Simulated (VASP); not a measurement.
# ZnO (zincite): formation energy of a vacancy on the O site, part 5 of 8

How easily does a vacancy on the O site form in ZnO (zincite)? The host is relaxed first, then a supercell is run with and without the defect. The start is a cell from a database of measured crystal structures.

VASP 6.6.1, plane waves and PAW; the level of theory is named at each step.

So far. Step 2 (Relaxing the host crystal): The run ended after 6 ionic steps, 0.001 eV below its first step, once forces and stress met EDIFFG = -0.02. Step 4 (The perfect supercell): The perfect cell has a gap of 0.67 eV on this mesh, with its valence-band top at 1.084 eV, and charged states follow.

## 5. Relaxing the atoms

This step: PBEsol, spin-polarised, with small moments to start from; plane waves and PAW (O) (VASP 6.6.1).

System of this step: O2. The cell holds 2 atoms: 2 O. Cell: a = 11.000 Å, b = 11.500 Å, c = 14.000 Å, α = 90.0°, β = 90.0°, γ = 90.0°. Vacuum lies along a, b and c.

The reference for O is the O2 molecule, relaxed in a box at the cutoff of the large cell.

INCAR reads:

```
SYSTEM = O
PREC = Normal
ENCUT = 400
EDIFF = 1E-05
NELM = 120
ISMEAR = 0
SIGMA = 0.01
LREAL = Auto
ALGO = Fast
GGA = PS
NBANDS = 15
ISPIN = 2
MAGMOM = 1 1
LORBIT = 11
LWAVE = .FALSE.
LCHARG = .FALSE.
NCORE = 8
IBRION = 2
NSW = 20
ISIF = 2
EDIFFG = -0.03
POTIM = 0.4
MAXMIX = 40
ISYM = 0
```

POSCAR reads:

```
O
1.0
   11.0000000000      0.0000000000      0.0000000000
    0.0000000000     11.5000000000      0.0000000000
    0.0000000000      0.0000000000     14.0000000000
O
2
Direct
    0.5000000000      0.5000000000      0.4567857100
    0.5000000000      0.5000000000      0.5432142900
```

KPOINTS reads:

```
Automatic mesh
0
Gamma
1 1 1
0 0 0
```

Potentials, in the order of the species: O (PBE family, release 64).

Run with:

```sh
$ mpirun -np 8 vasp_gam
```

Output:

```text
[banner, memory and clock lines left out]
running    8 mpi-ranks, on    1 nodes
 distrk:  each k-point on    8 cores,    1 groups
 distr:  one band on    8 cores,    1 groups

 POSCAR found type information on POSCAR O
 POSCAR found :  1 types and       2 ions
 [... a notice as in an earlier step ...]

|                                                                             |
|               ----> ADVICE to this user running VASP <----                  |
|                                                                             |
|     You have a (more or less) 'small supercell' and for smaller cells       |
|     it is recommended to use the reciprocal-space projection scheme!        |
|     The real-space optimization is not efficient for small cells and it     |
|     is also less accurate ...                                               |
|     Therefore, set LREAL=.FALSE. in the INCAR file.                         |
|                                                                             |

 [... a notice as in an earlier step ...]

 LDA part: xc-table for (Slater+PW92), standard interpolation
 POSCAR, INCAR and KPOINTS ok, starting setup
 FFT: planning ... GRIDC
 FFT: planning ... GRID_SOFT
 FFT: planning ... GRID
 WAVECAR not read
 entering main loop
       N       E                     dE             d eps       ncg     rms          rms(c)
DAV:   1     0.135200423499E+03    0.13520E+03   -0.23873E+03    76   0.336E+02
DAV:   2     0.356628821777E+02   -0.99538E+02   -0.95670E+02   113   0.692E+01
DAV:   3    -0.789963185188E+01   -0.43563E+02   -0.42669E+02   112   0.720E+01
DAV:   4    -0.101600146055E+02   -0.22604E+01   -0.22564E+01    60   0.184E+01
DAV:   5    -0.102163770092E+02   -0.56362E-01   -0.56354E-01    96   0.258E+00    0.640E+00
RMM:   6    -0.985832157377E+01    0.35806E+00   -0.91792E-01    60   0.635E+00    0.309E+00
RMM:   7    -0.102204826924E+02   -0.36216E+00   -0.18781E-01    60   0.294E+00    0.156E+00
RMM:   8    -0.102247382056E+02   -0.42555E-02   -0.17609E-01    60   0.244E+00    0.390E-01
RMM:   9    -0.102373441979E+02   -0.12606E-01   -0.18042E-02    61   0.802E-01    0.235E-01
RMM:  10    -0.102390279709E+02   -0.16838E-02   -0.46345E-03    60   0.449E-01    0.940E-02
RMM:  11    -0.102392442936E+02   -0.21632E-03   -0.72362E-04    61   0.143E-01    0.324E-02
RMM:  12    -0.102393387860E+02   -0.94492E-04   -0.35432E-04    62   0.949E-02    0.219E-02
RMM:  13    -0.102394718852E+02   -0.13310E-03   -0.55899E-05    58   0.418E-02    0.626E-03
RMM:  14    -0.102395158116E+02   -0.43926E-04   -0.12495E-05    52   0.177E-02    0.378E-03
RMM:  15    -0.102396038099E+02   -0.87998E-04   -0.55518E-06    48   0.113E-02    0.252E-03
RMM:  16    -0.102396967684E+02   -0.92958E-04   -0.51367E-06    48   0.906E-03    0.212E-03
RMM:  17    -0.102397432825E+02   -0.46514E-04   -0.31440E-06    46   0.668E-03    0.153E-03
RMM:  18    -0.102397857434E+02   -0.42461E-04   -0.23708E-06    44   0.545E-03    0.103E-03
RMM:  19    -0.102398122647E+02   -0.26521E-04   -0.14633E-06    44   0.463E-03    0.583E-04
RMM:  20    -0.102398266233E+02   -0.14359E-04   -0.83432E-07    41   0.365E-03    0.537E-04
RMM:  21    -0.102398452508E+02   -0.18628E-04   -0.10323E-06    42   0.413E-03    0.391E-04
RMM:  22    -0.102398524147E+02   -0.71639E-05   -0.51680E-07    40   0.339E-03
   1 F= -.10239852E+02 E0= -.10239852E+02  d E =-.102399E+02  mag=     2.0000
 curvature:   0.00 expect dE= 0.000E+00 dE for cont linesearch  0.000E+00
 trial: gam= 0.00000 g(F)=  0.167E+00 g(S)=  0.000E+00 ort = 0.000E+00 (trialstep = 0.100E+01)
 search vector abs. value=  0.167E+00
 bond charge predicted
       N       E                     dE             d eps       ncg     rms          rms(c)
DAV:   1    -0.995699027918E+01    0.28285E+00   -0.39320E+01    88   0.407E+01    0.240E+00
RMM:   2    -0.991536239200E+01    0.41628E-01   -0.46766E-01    60   0.493E+00    0.854E-01
RMM:   3    -0.997259679908E+01   -0.57234E-01   -0.12569E-01    60   0.226E+00    0.537E-01
RMM:   4    -0.997419578769E+01   -0.15990E-02   -0.12205E-02    60   0.737E-01    0.193E-01
RMM:   5    -0.997704968144E+01   -0.28539E-02   -0.89344E-03    60   0.528E-01    0.101E-01
RMM:   6    -0.997846569320E+01   -0.14160E-02   -0.63658E-04    60   0.157E-01    0.510E-02
RMM:   7    -0.997935501320E+01   -0.88932E-03   -0.43999E-04    60   0.129E-01    0.123E-02
RMM:   8    -0.997952911645E+01   -0.17410E-03   -0.32777E-05    57   0.357E-02    0.735E-03
RMM:   9    -0.997961525223E+01   -0.86136E-04   -0.87259E-06    48   0.147E-02    0.417E-03
RMM:  10    -0.997967957398E+01   -0.64322E-04   -0.63744E-06    48   0.123E-02    0.180E-03
RMM:  11    -0.997970855279E+01   -0.28979E-04   -0.17211E-06    46   0.597E-03    0.119E-03
RMM:  12    -0.997972642358E+01   -0.17871E-04   -0.13433E-06    45   0.489E-03    0.620E-04
RMM:  13    -0.997973956370E+01   -0.13140E-04   -0.10918E-06    46   0.476E-03    0.976E-04
RMM:  14    -0.997974533184E+01   -0.57681E-05   -0.30509E-07    39   0.292E-03
   2 F= -.99797453E+01 E0= -.99797453E+01  d E =0.260107E+00  mag=     2.0000
[...]
3 F= -.10252931E+02 E0= -.10252931E+02  d E =-.130784E-01  mag=     2.0000
 curvature:  -0.11 expect dE=-0.196E-04 dE for cont linesearch -0.196E-04
 ZBRENT: interpolating
 opt :   0.1597  next Energy=   -10.252945 (dE=-0.131E-01)
 bond charge predicted
       N       E                     dE             d eps       ncg     rms          rms(c)
DAV:   1    -0.102529659082E+02   -0.40087E-04   -0.11075E-03    74   0.224E-01    0.127E-02
RMM:   2    -0.102529831364E+02   -0.17228E-04   -0.33773E-05    53   0.363E-02    0.470E-03
RMM:   3    -0.102529859602E+02   -0.28238E-05   -0.35123E-06    48   0.116E-02
   4 F= -.10252986E+02 E0= -.10252986E+02  d E =-.131335E-01  mag=     2.0000
 curvature:  -0.08 expect dE=-0.101E-05 dE for cont linesearch -0.101E-05
 trial: gam=-0.00864 g(F)=  0.127E-04 g(S)=  0.000E+00 ort = 0.146E-02 (trialstep = 0.832E+00)
 search vector abs. value=  0.107E-08
 reached required accuracy - stopping structural energy minimisation
```

Elapsed: 19 s, on 8 MPI ranks of AMD EPYC 7R43, shared host; peak memory 1.3 GiB.

Parts of OUTCAR (step 5):

```text
   k-points           NKPTS =      1   k-points in BZ     NKDIM =      1   number of bands    NBANDS=     15

   ENCUT  =  400.0 eV  29.40 Ry    5.42 a.u.  17.94 18.75 22.83*2*pi/ulx,y,z

   NELECT =      12.0000    total number of electrons

 E-fermi :  -6.7884

 spin component 1
 k-point     1 :       0.0000    0.0000    0.0000
  band No.  band energies     occupation
    ...
      3     -13.4558      1.00000
      4     -13.3150      1.00000
      5     -13.3134      1.00000
      6      -6.8513      1.00000
      7      -6.8495      1.00000
      8      -0.2400      0.00000
      9       0.4699      0.00000
     10       0.5645      0.00000
     11       0.8861      0.00000
     12       0.9751      0.00000
    ...

 spin component 2
 k-point     1 :       0.0000    0.0000    0.0000
  band No.  band energies     occupation
      1     -31.3501      1.00000
      2     -18.6815      1.00000
      3     -12.4011      1.00000
      4     -11.4960      1.00000
      5     -11.4951      1.00000
      6      -4.6183      0.00000
      7      -4.6173      0.00000
      8      -0.1526      0.00000
      9       0.5833      0.00000
     10       0.5991      0.00000
    ...

  Total       -1.5895029     -1.5512331     -1.1991483      0.0000063     -0.0000015     -0.0000051
  in kB       -1.4379817     -1.4033600     -1.0848381      0.0000057     -0.0000013     -0.0000047
  external PRESSURE =      -1.3087266 kB  Pullay stress =       0.0000000 kB

 POSITION                                       TOTAL-FORCE (eV/Angst)
 -----------------------------------------------------------------------------------
      5.50000      5.75000      6.38593         0.000006     -0.000001     -0.012825
      5.50000      5.75000      7.61407        -0.000006      0.000001      0.012825
 -----------------------------------------------------------------------------------
    total drift:                                0.000034     -0.000051     -0.000088

  FREE ENERGIE OF THE ION-ELECTRON SYSTEM (eV)
  ---------------------------------------------------
  free  energy   TOTEN  =       -10.2529859602 eV

  energy  without entropy=      -10.2529859602  energy(sigma->0) =      -10.25298596

 magnetization (x)
# of ion       s       p       d       tot
------------------------------------------
    1        0.009   0.804   0.000   0.813
    2        0.009   0.804   0.000   0.813
--------------------------------------------------
tot          0.018   1.608   0.000   1.626

[... 1 part as in an earlier step ...]

[... 7 further parts left out ...]
```

CONTCAR:

```
O
   1.00000000000000
    11.0000000000000000    0.0000000000000000    0.0000000000000000
     0.0000000000000000   11.5000000000000000    0.0000000000000000
     0.0000000000000000    0.0000000000000000   14.0000000000000000
  O
     2
Direct
     0.5000000092783875    0.4999999939663580    0.4561381333184061
     0.4999999907216126    0.5000000060336420    0.5438618666815939
```

Relaxation path:

| step | energy less that of the first step (eV) | largest force (eV/Å) |
| --- | --- | --- |
| 1 | 0.0000 | 1.4710 |
| 2 | 0.2601 | 5.1245 |
| 3 | -0.0131 | 0.0479 |
| 4 | -0.0131 | 0.0128 |

Final coordinates:

```cif
data_structure
_symmetry_space_group_name_H-M 'P 1'
_symmetry_Int_Tables_number 1
_cell_length_a 11.0000
_cell_length_b 11.5000
_cell_length_c 14.0000
_cell_angle_alpha 90.000
_cell_angle_beta 90.000
_cell_angle_gamma 90.000
_cell_volume 1771.00
loop_
_atom_site_label
_atom_site_type_symbol
_atom_site_fract_x
_atom_site_fract_y
_atom_site_fract_z
_atom_site_occupancy
O1 O 0.50000 0.50000 0.45614 1
O2 O 0.50000 0.50000 0.54386 1
```

This step gave:

| Quantity | Value |
| --- | --- |
| electronic cycles | 47 |
| electrons | 12 |
| free energy (TOTEN) | -10.25 eV |
| moment of the cell, from the last line of the log | 2 μB |
| gap between the highest filled and lowest empty level | 2.231 eV |

Spin moment in the PAW sphere by atom:

| atom | spin moment in the PAW sphere (μB) |
| --- | --- |
| O1 | 0.813 |
| O2 | 0.813 |

The run ended after 4 ionic steps, 0.013 eV below its first step, once the forces on the free atoms met EDIFFG = -0.03.

Energy at zero smearing: -10.25299 eV.

## 6. Reference Zn

This step: PBEsol; plane waves and PAW (Zn) (VASP 6.6.1).

System of this step: Zn. The structure is hexagonal, space group P6_3/mmc (No. 194). The conventional cell has a = 2.660 Å, b = 2.660 Å, c = 4.937 Å, α = 90.00°, β = 90.00°, γ = 120.00°. Nearest to Zn lie 12 Zn at 2.66 to 2.91 Å.

Zn is not exchanged here; its energy serves the host's formation enthalpy.

INCAR reads:

```
SYSTEM = Zn
PREC = Normal
ENCUT = 400
EDIFF = 1E-05
NELM = 120
ISMEAR = 1
SIGMA = 0.1
LREAL = Auto
ALGO = Fast
GGA = PS
NBANDS = 18
LORBIT = 11
LWAVE = .FALSE.
LCHARG = .FALSE.
KPAR = 8
IBRION = 2
NSW = 25
ISIF = 3
EDIFFG = -0.02
POTIM = 0.4
```

POSCAR reads:

```
Zn
1.0
    2.6600000000      0.0000000000      0.0000000000
   -1.3300000000      2.3036275741      0.0000000000
    0.0000000000      0.0000000000      4.9369600000
Zn
2
Direct
    0.0000000000      0.0000000000      0.0000000000
    0.3333333333      0.6666666667      0.5000000000
```

KPOINTS reads:

```
Automatic mesh
0
Gamma
11 11 6
0 0 0
```

The projector-augmented-wave data sets are Zn (PBE family, release 64).

Run with:

```sh
$ mpirun -np 8 vasp_std
```

Output:

```text
[banner, memory and clock lines left out]
running    8 mpi-ranks, on    1 nodes
 distrk:  each k-point on    1 cores,    8 groups
 distr:  one band on    1 cores,    1 groups

 POSCAR found type information on POSCAR Zn
 POSCAR found :  1 types and       2 ions
 [... a notice as in an earlier step ...]

 [... a notice as in an earlier step ...]

 [... a notice as in an earlier step ...]

 LDA part: xc-table for (Slater+PW92), standard interpolation
 POSCAR, INCAR and KPOINTS ok, starting setup
 FFT: planning ... GRIDC
 FFT: planning ... GRID_SOFT
 FFT: planning ... GRID
 WAVECAR not read
 entering main loop
       N       E                     dE             d eps       ncg     rms          rms(c)
DAV:   1     0.973622415283E+02    0.97362E+02   -0.10805E+04  2352   0.180E+03
DAV:   2     0.262444473552E+00   -0.97100E+02   -0.94839E+02  2316   0.270E+02
DAV:   3    -0.340154838736E+01   -0.36640E+01   -0.36533E+01  2650   0.622E+01
DAV:   4    -0.341932979788E+01   -0.17781E-01   -0.17778E-01  2538   0.451E+00
DAV:   5    -0.341935309977E+01   -0.23302E-04   -0.23302E-04  2494   0.141E-01    0.418E+00
RMM:   6    -0.314622297697E+01    0.27313E+00   -0.11400E+00  2304   0.133E+01    0.314E+00
RMM:   7    -0.313371715554E+01    0.12506E-01   -0.35025E-02  2304   0.279E+00    0.158E+00
RMM:   8    -0.312622233954E+01    0.74948E-02   -0.63911E-03  2304   0.631E-01    0.134E-01
RMM:   9    -0.312613017338E+01    0.92166E-04   -0.18949E-03  2304   0.649E-01    0.903E-02
RMM:  10    -0.312610013227E+01    0.30041E-04   -0.16110E-04  2291   0.131E-01    0.639E-03
RMM:  11    -0.312610116501E+01   -0.10327E-05   -0.13780E-05  1391   0.364E-02
   1 F= -.31261012E+01 E0= -.31261266E+01  d E =-.312610E+01
 curvature:   0.00 expect dE= 0.000E+00 dE for cont linesearch  0.000E+00
 trial: gam= 0.00000 g(F)=  0.974E-44 g(S)=  0.577E-01 ort = 0.000E+00 (trialstep = 0.100E+01)
 search vector abs. value=  0.577E-01
 bond charge predicted
       N       E                     dE             d eps       ncg     rms          rms(c)
DAV:   1    -0.446232275154E+01   -0.13362E+01   -0.11718E+01  2462   0.625E+01    0.832E+00
RMM:   2    -0.331342673442E+01    0.11489E+01   -0.44705E+00  2306   0.280E+01    0.253E+00
RMM:   3    -0.320935503069E+01    0.10407E+00   -0.23778E-01  2304   0.675E+00    0.153E+00
RMM:   4    -0.315908993485E+01    0.50265E-01   -0.17995E-02  2304   0.102E+00    0.154E-01
RMM:   5    -0.315853145177E+01    0.55848E-03   -0.24526E-03  2304   0.676E-01    0.840E-02
RMM:   6    -0.315856050378E+01   -0.29052E-04   -0.41093E-04  2301   0.198E-01    0.256E-02
RMM:   7    -0.315855634337E+01    0.41604E-05   -0.64973E-05  2215   0.107E-01
   2 F= -.31585563E+01 E0= -.31585048E+01  d E =-.324552E-01
[... from here on, the cycles between the ionic steps are left out ...]
   3 F= -.31588402E+01 E0= -.31587686E+01  d E =-.327391E-01
   4 F= -.31586145E+01 E0= -.31585035E+01  d E =-.325133E-01
   5 F= -.31588093E+01 E0= -.31587109E+01  d E =-.327081E-01
   6 F= -.31588846E+01 E0= -.31587995E+01  d E =-.327834E-01
   7 F= -.31588797E+01 E0= -.31588013E+01  d E =-.327785E-01
   8 F= -.31644089E+01 E0= -.31643080E+01  d E =-.552926E-02
   9 F= -.31686105E+01 E0= -.31684921E+01  d E =-.973081E-02
  10 F= -.31721081E+01 E0= -.31720244E+01  d E =-.132284E-01
  11 F= -.31721776E+01 E0= -.31720236E+01  d E =-.132979E-01
  12 F= -.31706364E+01 E0= -.31705481E+01  d E =0.154125E-02
  13 F= -.31719522E+01 E0= -.31718173E+01  d E =0.225356E-03
  14 F= -.31721308E+01 E0= -.31719855E+01  d E =0.467876E-04
  15 F= -.31721729E+01 E0= -.31720229E+01  d E =0.473280E-05
  16 F= -.31721785E+01 E0= -.31720265E+01  d E =-.930109E-06
  17 F= -.31721774E+01 E0= -.31720264E+01  d E =0.181363E-06
 curvature:  -0.06 expect dE=-0.261E-05 dE for cont linesearch -0.688E-07
 ZBRENT: interpolating
 opt :   0.1167  next Energy=    -3.172177 (dE= 0.118E-06)
 bond charge predicted
       N       E                     dE             d eps       ncg     rms          rms(c)
DAV:   1    -0.317217695599E+01    0.32077E-05   -0.57070E-06  1340   0.508E-02    0.439E-03
RMM:   2    -0.317217670377E+01    0.25223E-06   -0.17696E-06  1155   0.186E-02
  18 F= -.31721767E+01 E0= -.31720255E+01  d E =0.892989E-06
 curvature:  -0.05 expect dE=-0.885E-06 dE for cont linesearch -0.106E-06
 trial: gam= 0.00798 g(F)=  0.106E-43 g(S)=  0.163E-04 ort = 0.496E-04 (trialstep = 0.129E+01)
 search vector abs. value=  0.172E-04
 reached required accuracy - stopping structural energy minimisation
```

It took 20 s on 8 MPI ranks; peak memory 0.83 GiB; 2.5 min of CPU time.

OUTCAR, selected parts (step 6):

```text
   k-points           NKPTS =     64   k-points in BZ     NKDIM =     64   number of bands    NBANDS=     18

   ENCUT  =  400.0 eV  29.40 Ry    5.42 a.u.   4.34  4.34  8.05*2*pi/ulx,y,z

   NELECT =      24.0000    total number of electrons

 E-fermi :   3.5592

 k-point     1 :       0.0000    0.0000    0.0000
  band No.  band energies     occupation
    ...
      9      -3.9512      2.00000
     10      -3.6467      2.00000
     11      -3.6467      2.00000
     12      -0.2813      2.00000
     13       1.1612      2.00000
     14      19.6675      0.00000
     15      20.9359      0.00000
     16      20.9359      0.00000
     17      22.3684      0.00000
     18      22.7054      0.00000

  Total        0.0111098      0.0111098     -0.0244514      0.0000000      0.0000000      0.0000000
  in kB        0.6335394      0.6335394     -1.3943470      0.0000000      0.0000000      0.0000000
  external PRESSURE =      -0.0424227 kB  Pullay stress =       0.0000000 kB

 POSITION                                       TOTAL-FORCE (eV/Angst)
 -----------------------------------------------------------------------------------
     -0.00000      0.00000      0.00000         0.000000      0.000000     -0.000000
     -0.00000      1.52296      2.33123        -0.000000     -0.000000      0.000000
 -----------------------------------------------------------------------------------
    total drift:                               -0.000007      0.000004     -0.000000

  FREE ENERGIE OF THE ION-ELECTRON SYSTEM (eV)
  ---------------------------------------------------
  free  energy   TOTEN  =        -3.1721767038 eV

  energy  without entropy=       -3.1717232103  energy(sigma->0) =       -3.17202554

[... 1 part as in an earlier step ...]

[... 15 further parts left out ...]
```

The k-mesh is coarse for a metal. The run keeps the 24 symmetry operations of its start, so it cannot find a distortion of lower symmetry.

Relaxation path:

| step | energy less that of the first step (eV) | largest force (eV/Å) | pressure (GPa) | volume (Å³) |
| --- | --- | --- | --- | --- |
| 1 | 0.0000 | 0.0000 | -5.27 | 30.25 |
| 2 | -0.0325 | 0.0000 | -0.29 | 28.54 |
| 3 | -0.0327 | 0.0000 | -0.49 | 28.43 |
| 4 | -0.0325 | 0.0000 | 0.46 | 28.20 |
| 5 | -0.0327 | 0.0000 | 0.73 | 28.27 |
| 6 | -0.0328 | 0.0000 | 0.50 | 28.35 |
| 7 | -0.0328 | 0.0000 | 0.22 | 28.39 |
| 8 | -0.0383 | 0.0000 | -0.11 | 28.31 |
| 9 | -0.0425 | 0.0000 | -0.16 | 28.22 |
| 10 | -0.0460 | 0.0000 | -0.15 | 28.04 |
| 11 | -0.0461 | 0.0000 | 0.82 | 28.07 |
| 12 | -0.0445 | 0.0000 | -1.18 | 28.42 |
| 13 | -0.0459 | 0.0000 | -0.77 | 28.21 |
| 14 | -0.0460 | 0.0000 | -0.70 | 28.14 |
| 15 | -0.0461 | 0.0000 | -0.35 | 28.11 |
| 16 | -0.0461 | 0.0000 | 0.26 | 28.09 |
| 17 | -0.0461 | 0.0000 | -0.08 | 28.10 |
| 18 | -0.0461 | 0.0000 | 0.00 | 28.10 |

| conventional cell, symmetrised | before | after | change |
| --- | --- | --- | --- |
| a (Å) | 2.660 | 2.638 | -0.8 % |
| b (Å) | 2.660 | 2.638 | -0.8 % |
| c (Å) | 4.937 | 4.662 | -5.6 % |
| volume (Å³/atom) | 15.13 | 14.05 | -7.1 % |

The relaxed structure:

```
Zn
1.0
     2.63784    0.00000    0.00000
    -1.31892    2.28444    0.00000
     0.00000    0.00000    4.66246
Zn
2
Direct
  0.00000 0.00000 0.00000
  0.33333 0.66667 0.50000
```

This step gave:

```
electronic cycles                               : 99
electrons                                       : 24
free energy (TOTEN)                             : -3.172 eV
energy at zero smearing                         : -3.172 eV
Fermi energy                                    : 3.559 eV
labelled metallic, from the levels on this mesh : yes
```

The run ended after 18 ionic steps, 0.046 eV below its first step, once forces and stress met EDIFFG = -0.02.

The edges of the cell as typed change unequally, by -5.6 to -0.8 %. In a metal that hangs on the k mesh, which was not refined here; the energy is less touched by it than the shape.

Energy at zero smearing: -3.17203 eV.

(Part 5 of 8 ends here.)

[Lines on the potential files, build, host, timing and source positions are cut from VASP's logs without a mark.]

[Logs are printed without paths, hosts, clocks, repeated set-up lines and the standing remarks that a program may print on its own settings, such as how far it seeks lower states.]

[Hosts, paths, dates, database ids (printed as entryN), source tags and the programs' standing remarks are cut or masked in the printed files.]

[In band tables of VASP the shares of atoms and orbitals are scaled to a sum of 1 inside the atoms' spheres.]

[Runs that stopped without an error message from VASP are left out.]
